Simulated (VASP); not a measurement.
# Lu3Sc (P6_3/mmc) in VASP: single point with LDA

Aim: the single point of Lu3Sc with LDA.

Everything below comes from runs of VASP 6.6.1. Logs are shortened: lines on timing, memory, paths and dates and some standing lists are left out, and cuts for length are marked.

### Step 1. The structure

Symmetry: P6_3/mmc, No. 194, hexagonal system. Conventional cell: a = 6.953 Å, b = 6.953 Å, c = 5.378 Å, α = 90.00°, β = 90.00°, γ = 120.00°. Lu (site symmetry mm2) is surrounded by 4 Sc at 3.34 to 3.48 Å and 8 Lu at 3.37 to 3.51 Å. Sc (site symmetry -6m2) has 12 Lu at 3.34 to 3.48 Å as nearest neighbours.

The cell comes from a database or a generator and needn't be the stable form of this composition.

### Step 2. Single point, LDA

Input file INCAR:

```
PREC     = Accurate       # precision mode
ENCUT    = 520            # plane-wave cutoff, eV
EDIFF    = 1E-6           # SCF threshold, eV
ISMEAR   = 1              # smearing method
SIGMA    = 0.1            # smearing width, eV
LREAL    = F              # projectors in reciprocal space
LASPH    = T              # aspherical terms in the spheres
NELM     = 100            # most SCF steps
ALGO     = Normal         # electronic algorithm
ISIF     = 2              # what is computed and relaxed
LWAVE    = F              # write WAVECAR
LCHARG   = F              # write CHGCAR
GGA      = CA             # functional
NBANDS   = 96             # bands
```

Input file KPOINTS:

```
Automatic mesh
0
Gamma
  4 4 4
```

Input file POSCAR:

```
Lu3Sc
1.0
    6.9530040000      0.0000000000      0.0000000000
   -3.4765020000      6.0214780000      0.0000000000
    0.0000000000      0.0000000000      5.3777700000
Lu Sc
6 2
Direct
    0.1682170000      0.3364350000      0.2500000000
    0.1682170000      0.8317830000      0.2500000000
    0.6635650000      0.8317830000      0.2500000000
    0.8317830000      0.6635650000      0.7500000000
    0.8317830000      0.1682170000      0.7500000000
    0.3364350000      0.1682170000      0.7500000000
    0.3333330000      0.6666670000      0.7500000000
    0.6666670000      0.3333330000      0.2500000000
```

Potentials or basis: VASP PAW PBE potentials, release 64 (Lu, Sc_sv).

The run is started by

```
$ cat potpaw_PBE.64/Lu/POTCAR potpaw_PBE.64/Sc_sv/POTCAR > POTCAR
$ mpirun -np 1 vasp_std > vasp.out
```

OUTCAR:

```text
PREC = Accurate
   ENCUT = 520
   EDIFF = 1E-6
   ISMEAR = 1
   LREAL = F
   LASPH = T
   NELM = 100
   ISIF = 2
   GGA = CA

 ion  position               nearest neighbor table
   1  0.168  0.336  0.250-   7 3.34   7 3.34   5 3.37   5 3.37   6 3.37   6 3.37   2 3.44   3 3.44
                             8 3.48   8 3.48   2 3.51   3 3.51
   2  0.168  0.832  0.250-   7 3.34   7 3.34   6 3.37   6 3.37   4 3.37   4 3.37   1 3.44   3 3.44
                             8 3.48   8 3.48   1 3.51   3 3.51
   3  0.664  0.832  0.250-   7 3.34   7 3.34   5 3.37   5 3.37   4 3.37   4 3.37   1 3.44   2 3.44
                             8 3.48   8 3.48   1 3.51   2 3.51
   4  0.832  0.664  0.750-   8 3.34   8 3.34   2 3.37   2 3.37   3 3.37   3 3.37   5 3.44   6 3.44
                             7 3.48   7 3.48   5 3.51   6 3.51
   5  0.832  0.168  0.750-   8 3.34   8 3.34   3 3.37   3 3.37   1 3.37   1 3.37   4 3.44   6 3.44
                             7 3.48   7 3.48   4 3.51   6 3.51
   6  0.336  0.168  0.750-   8 3.34   8 3.34   2 3.37   2 3.37   1 3.37   1 3.37   4 3.44   5 3.44
                             7 3.48   7 3.48   4 3.51   5 3.51
   7  0.333  0.667  0.750-   1 3.34   1 3.34   3 3.34   3 3.34   2 3.34   2 3.34   6 3.48   4 3.48
                             5 3.48   5 3.48   6 3.48   4 3.48
   8  0.667  0.333  0.250-   4 3.34   4 3.34   6 3.34   6 3.34   5 3.34   5 3.34   3 3.48   1 3.48
                             2 3.48   2 3.48   3 3.48   1 3.48

  LATTYP: Found a hexagonal cell.
 ALAT       =     6.9530040000
 C/A-ratio  =     0.7734455496

  Lattice vectors:

 A1 = (   6.9530040000,   0.0000000000,   0.0000000000)
 A2 = (  -3.4765020000,   6.0214780000,   0.0000000000)
 A3 = (   0.0000000000,   0.0000000000,   5.3777700000)

Analysis of symmetry for initial positions (statically):
=====================================================================
 Subroutine PRICEL returns:
 Original cell was already a primitive cell.

 Routine SETGRP: Setting up the symmetry group for a
 hexagonal supercell.

 Subroutine GETGRP returns: Found 24 space group operations
 (whereof 12 operations were pure point group operations)
 out of a pool of 24 trial point group operations.

The static configuration has the point symmetry D_3d.
 The point group associated with its full space group is D_6h.

Analysis of symmetry for dynamics (positions and initial velocities):
=====================================================================
 Subroutine PRICEL returns:
 Original cell was already a primitive cell.

 Routine SETGRP: Setting up the symmetry group for a
 hexagonal supercell.

 Subroutine GETGRP returns: Found 24 space group operations
 (whereof 12 operations were pure point group operations)
 out of a pool of 24 trial point group operations.

The dynamic configuration has the point symmetry D_3d.
 The point group associated with its full space group is D_6h.

 Subroutine INISYM returns: Found 24 space group operations
 (whereof 12 operations are pure point group operations),
 and found     1 'primitive' translations

----------------------------------------------------------------------------------------

                                     Primitive cell

  volume of cell :     225.1530

  direct lattice vectors                    reciprocal lattice vectors
     6.953004000  0.000000000  0.000000000     0.143822728  0.083036092  0.000000000
    -3.476502000  6.021478000  0.000000000     0.000000000  0.166072184  0.000000000
     0.000000000  0.000000000  5.377770000     0.000000000  0.000000000  0.185950682

  length of vectors
     6.953004000  6.953003916  5.377770000     0.166072182  0.166072184  0.185950682

  position of ions in fractional coordinates (direct lattice)
     0.168217000  0.336435000  0.250000000
     0.168217000  0.831783000  0.250000000
     0.663565000  0.831783000  0.250000000
     0.831783000  0.663565000  0.750000000
     0.831783000  0.168217000  0.750000000
     0.336435000  0.168217000  0.750000000
     0.333333000  0.666667000  0.750000000
     0.666667000  0.333333000  0.250000000

  ion indices of the primitive-cell ions
   primitive index   ion index
                 1           1
                 2           2
                 3           3
                 4           4
                 5           5
                 6           6
                 7           7
                 8           8

----------------------------------------------------------------------------------------

 KPOINTS: Automatic mesh

Automatic generation of k-mesh.
 Grid dimensions read from file:
 generate k-points for:    4    4    4

 Generating k-lattice:

  Cartesian coordinates                     Fractional coordinates (reciprocal lattice)
     0.035955682  0.020759023  0.000000000     0.250000000 -0.000000000  0.000000000
     0.000000000  0.041518046  0.000000000     0.000000000  0.250000000  0.000000000
     0.000000000  0.000000000  0.046487671     0.000000000  0.000000000  0.250000000

  Length of vectors
     0.041518045  0.041518046  0.046487671

  Shift w.r.t. Gamma in fractional coordinates (k-lattice)
     0.000000000  0.000000000  0.000000000

 Subroutine IBZKPT returns following result:
 ===========================================

 Found     12 irreducible k-points:

 Following reciprocal coordinates:
            Coordinates               Weight
  0.000000  0.000000  0.000000      1.000000
  0.250000 -0.000000  0.000000      6.000000
  0.500000 -0.000000  0.000000      3.000000
  0.250000  0.250000  0.000000      6.000000
  0.000000  0.000000  0.250000      2.000000
  0.250000 -0.000000  0.250000     12.000000
  0.500000 -0.000000  0.250000      6.000000
  0.250000  0.250000  0.250000     12.000000
  0.000000  0.000000  0.500000      1.000000
  0.250000 -0.000000  0.500000      6.000000
  0.500000 -0.000000  0.500000      3.000000
  0.250000  0.250000  0.500000      6.000000
   k-points           NKPTS =     12   k-points in BZ     NKDIM =     12   number of bands    NBANDS=     96
   number of dos      NEDOS =    301   number of ions     NIONS =      8
   total plane-waves  NPLWV = 116640
   dimension x,y,z NGX =    54 NGY =   54 NGZ =   40
   dimension x,y,z NGXF=   108 NGYF=  108 NGZF=   80
   ions per type =               6   2
   NGX,Y,Z   is equivalent  to a cutoff of  12.91, 12.91, 12.37 a.u.
   NGXF,Y,Z  is equivalent  to a cutoff of  25.82, 25.82, 24.73 a.u.
 SYSTEM =  unknown system
   PREC   = accura    normal or accurate (medium, high low for compatibility)
   ISTART =      0    job   : 0-new  1-cont  2-samecut
   ICHARG =      2    charge: 1-file 2-atom 10-const
   ISPIN  =      1    spin polarized calculation?
   LNONCOLLINEAR =      F non collinear calculations
   LSORBIT =      F    spin-orbit coupling
   LASPH  =      T    aspherical Exc in radial PAW
   ENCUT  =  520.0 eV  38.22 Ry    6.18 a.u.  12.93 12.93 10.00*2*pi/ulx,y,z
   NELM   =    100;   NELMIN=  2; NELMDL= -5     # of ELM steps
   EDIFF  = 0.1E-05   stopping-criterion for ELM
   LREAL  =      F    real-space projection
   EDIFFG = 0.1E-04   stopping-criterion for IOM
   NSW    =      0    number of steps for IOM
   IBRION =     -1    ionic relax: 0-MD 1-quasi-New 2-CG
   NFREE  =      0    steps in history (QN), initial steepest desc. (CG)
   ISIF   =      2    stress and relaxation
   ISYM   =      2    0-nonsym 1-usesym 2-fastsym
   POTIM  = 0.5000    time-step for ionic-motion
   TEBEG  =    0.0;   TEEND  =   0.0 temperature during run
   PSTRESS=    0.0 pullay stress
   NELECT =     172.0000    total number of electrons
   NUPDOWN=      -1.0000    fix difference up-down
   EMIN   =  10.00;   EMAX   =-10.00  energy-range for DOS
   EFERMI =   0.00;   METHOD = LEGACY
   ISMEAR =     1;   SIGMA  =   0.10  broadening in eV -4-tet -1-fermi 0-gaus
   EFERMI_NEDOS =   21; number of points for ismear=-14 and -15
   IALGO  =     38    algorithm
   IMIX   =      4    mixing-type and parameters
     AMIX     =   0.40;   BMIX     =  1.00
     AMIX_MAG =   1.60;   BMIX_MAG =  1.00
  volume/ion in A,a.u.               =      28.14       189.93
  Fermi-wavevector in a.u.,A,eV,Ry     =   1.496552  2.828073 30.472517  2.239667
  Thomas-Fermi vector in A             =   2.608554
   LORBIT       =      0    0 simple, 1 ext, 2 COOP (PROOUT), +10 PAW based schemes
   GGA     = CA    functional components
   LHFCALC =     F    Hartree Fock is set to
   AEXX    =    0.0000 exact exchange contribution
   IVDW    =     0    specifies the selected vdW correction
   LEPSILON=     F    determine dielectric tensor
   LRPA    =     F    only Hartree local field effects (RPA)
 non-spin polarized calculation
 Methfessel and Paxton  Order N= 1 SIGMA  =   0.10
  energy-cutoff  :      520.00
  volume of cell :      225.15
 maximum number of plane-waves:      6104
 NGX is ok and might be reduce to    54
   NGX = 25   NGY = 25   NGZ = 19

 number of electron     172.0000051 magnetization

 Free energy of the ion-electron system (eV)
  ---------------------------------------------------
  ext. energy  EPLUGINS =         0.00000000
  ---------------------------------------------------
  free energy    TOTEN  =       -44.26138006 eV

  energy without entropy =      -44.27338442  energy(sigma->0) =      -44.26538151

 E-fermi :   2.2297     XC(G=0): -10.7670

 val. band max:        2.2196393410   @ k =   0.2500   0.2500   0.2500
 cond. band min:       2.2772993619   @ k =   0.5000  -0.0000   0.5000
 fundamental gap:      0.0576600209
 Fermi energy:         2.2296965540

 k-point     1 :       0.0000    0.0000    0.0000
  band No.  band energies     occupation
      1     -53.6440      2.00000
      2     -53.6226      2.00000
      3     -53.6225      2.00000
      4     -53.6150      2.00000
      5     -53.6083      2.00000
      6     -53.6082      2.00000
[... 88 lines left out ...]
     95       3.9348     -0.00000
     96       3.9665     -0.00000

 k-point     2 :       0.2500   -0.0000    0.0000
  band No.  band energies     occupation
      1     -53.6414      2.00000
      2     -53.6253      2.00000
      3     -53.6226      2.00000
      4     -53.6152      2.00000
      5     -53.6083      2.00000
      6     -53.6079      2.00000
[... 1078 lines left out ...]
     95       3.3606     -0.00000
     96       3.3767     -0.00000

------------------------ aborting loop because EDIFF is reached ----------------------------------------

  FORCE on cell =-STRESS in cart. coord.  units (eV):
  Direction    XX          YY          ZZ          XY          YZ          ZX
  --------------------------------------------------------------------------------------
  -------------------------------------------------------------------------------------
  Total       -7.0897177     -7.0897175     -7.7848030      0.0000000     -0.0000000      0.0000000
  in kB      -50.4500637    -50.4500621    -55.3962547      0.0000000     -0.0000000      0.0000000
  external PRESSURE =     -52.0987935 kB  Pullay stress =       0.0000000 kB

 VOLUME and BASIS-vectors are now :
 -----------------------------------------------------------------------------
  energy-cutoff  :      520.00
  volume of cell :      225.15
      direct lattice vectors                 reciprocal lattice vectors
     6.953004000  0.000000000  0.000000000     0.143822728  0.083036092  0.000000000
    -3.476502000  6.021478000  0.000000000     0.000000000  0.166072184  0.000000000
     0.000000000  0.000000000  5.377770000     0.000000000  0.000000000  0.185950682

 POSITION                                       TOTAL-FORCE (eV/Angst)
 -----------------------------------------------------------------------------------
     -0.00000      2.02584      1.34444        -0.000000      0.001263     -0.000000
     -1.72208      5.00856      1.34444         0.001094     -0.000631      0.000000
      1.72207      5.00856      1.34444        -0.001094     -0.000631     -0.000000
      3.47651      3.99564      4.03333        -0.000000     -0.001263     -0.000000
      5.19858      1.01291      4.03333        -0.001094      0.000631      0.000000
      1.75443      1.01291      4.03333         0.001094      0.000631      0.000000
     -0.00000      4.01432      4.03333         0.000000      0.000000     -0.000000
      3.47651      2.00716      1.34444         0.000000     -0.000000     -0.000000
 -----------------------------------------------------------------------------------
    total drift:                               -0.009674      0.005585     -0.000006

  FREE ENERGIE OF THE ION-ELECTRON SYSTEM (eV)
  ---------------------------------------------------
  free  energy   TOTEN  =       -44.2613800585 eV

  energy  without entropy=      -44.2733844180  energy(sigma->0) =      -44.26538151
```

Wall time 8.8 min (1 thread of Intel Xeon Platinum 8175M at 2.50GHz (Skylake/Cascade Lake), shared host); peak memory 0.38 GiB.

Results:

* Free energy: -44.2614 eV
* Pressure: -5.2 GPa
* Band gap on the k mesh: none (metal or under the smearing width)

Stress tensor (GPa, compression positive):
```
-5.05  0.00  0.00
 0.00 -5.05  0.00
 0.00  0.00 -5.54
```

Levels at points of the mesh, in eV from the Fermi level:
| k point | band 85 | band 86 | band 87 | band 88 | band 89 | band 90 |
| --- | --- | --- | --- | --- | --- | --- |
| (0.00, 0.00, 0.00) | -0.73 | -0.42 | -0.42 | -0.18 | 0.84 | 1.25 |
| (0.50, 0.00, 0.00) | -0.41 | -0.41 | -0.15 | -0.05 | 0.40 | 0.42 |
| (0.00, 0.00, 0.50) | 0.09 | 0.09 | 0.10 | 0.10 | 1.11 | 1.11 |
| (0.50, 0.00, 0.50) | 0.14 | 0.14 | 0.39 | 0.39 | 0.43 | 0.43 |

Caveat: the PAW data sets were made with another functional, which shifts forces and pressure a little.
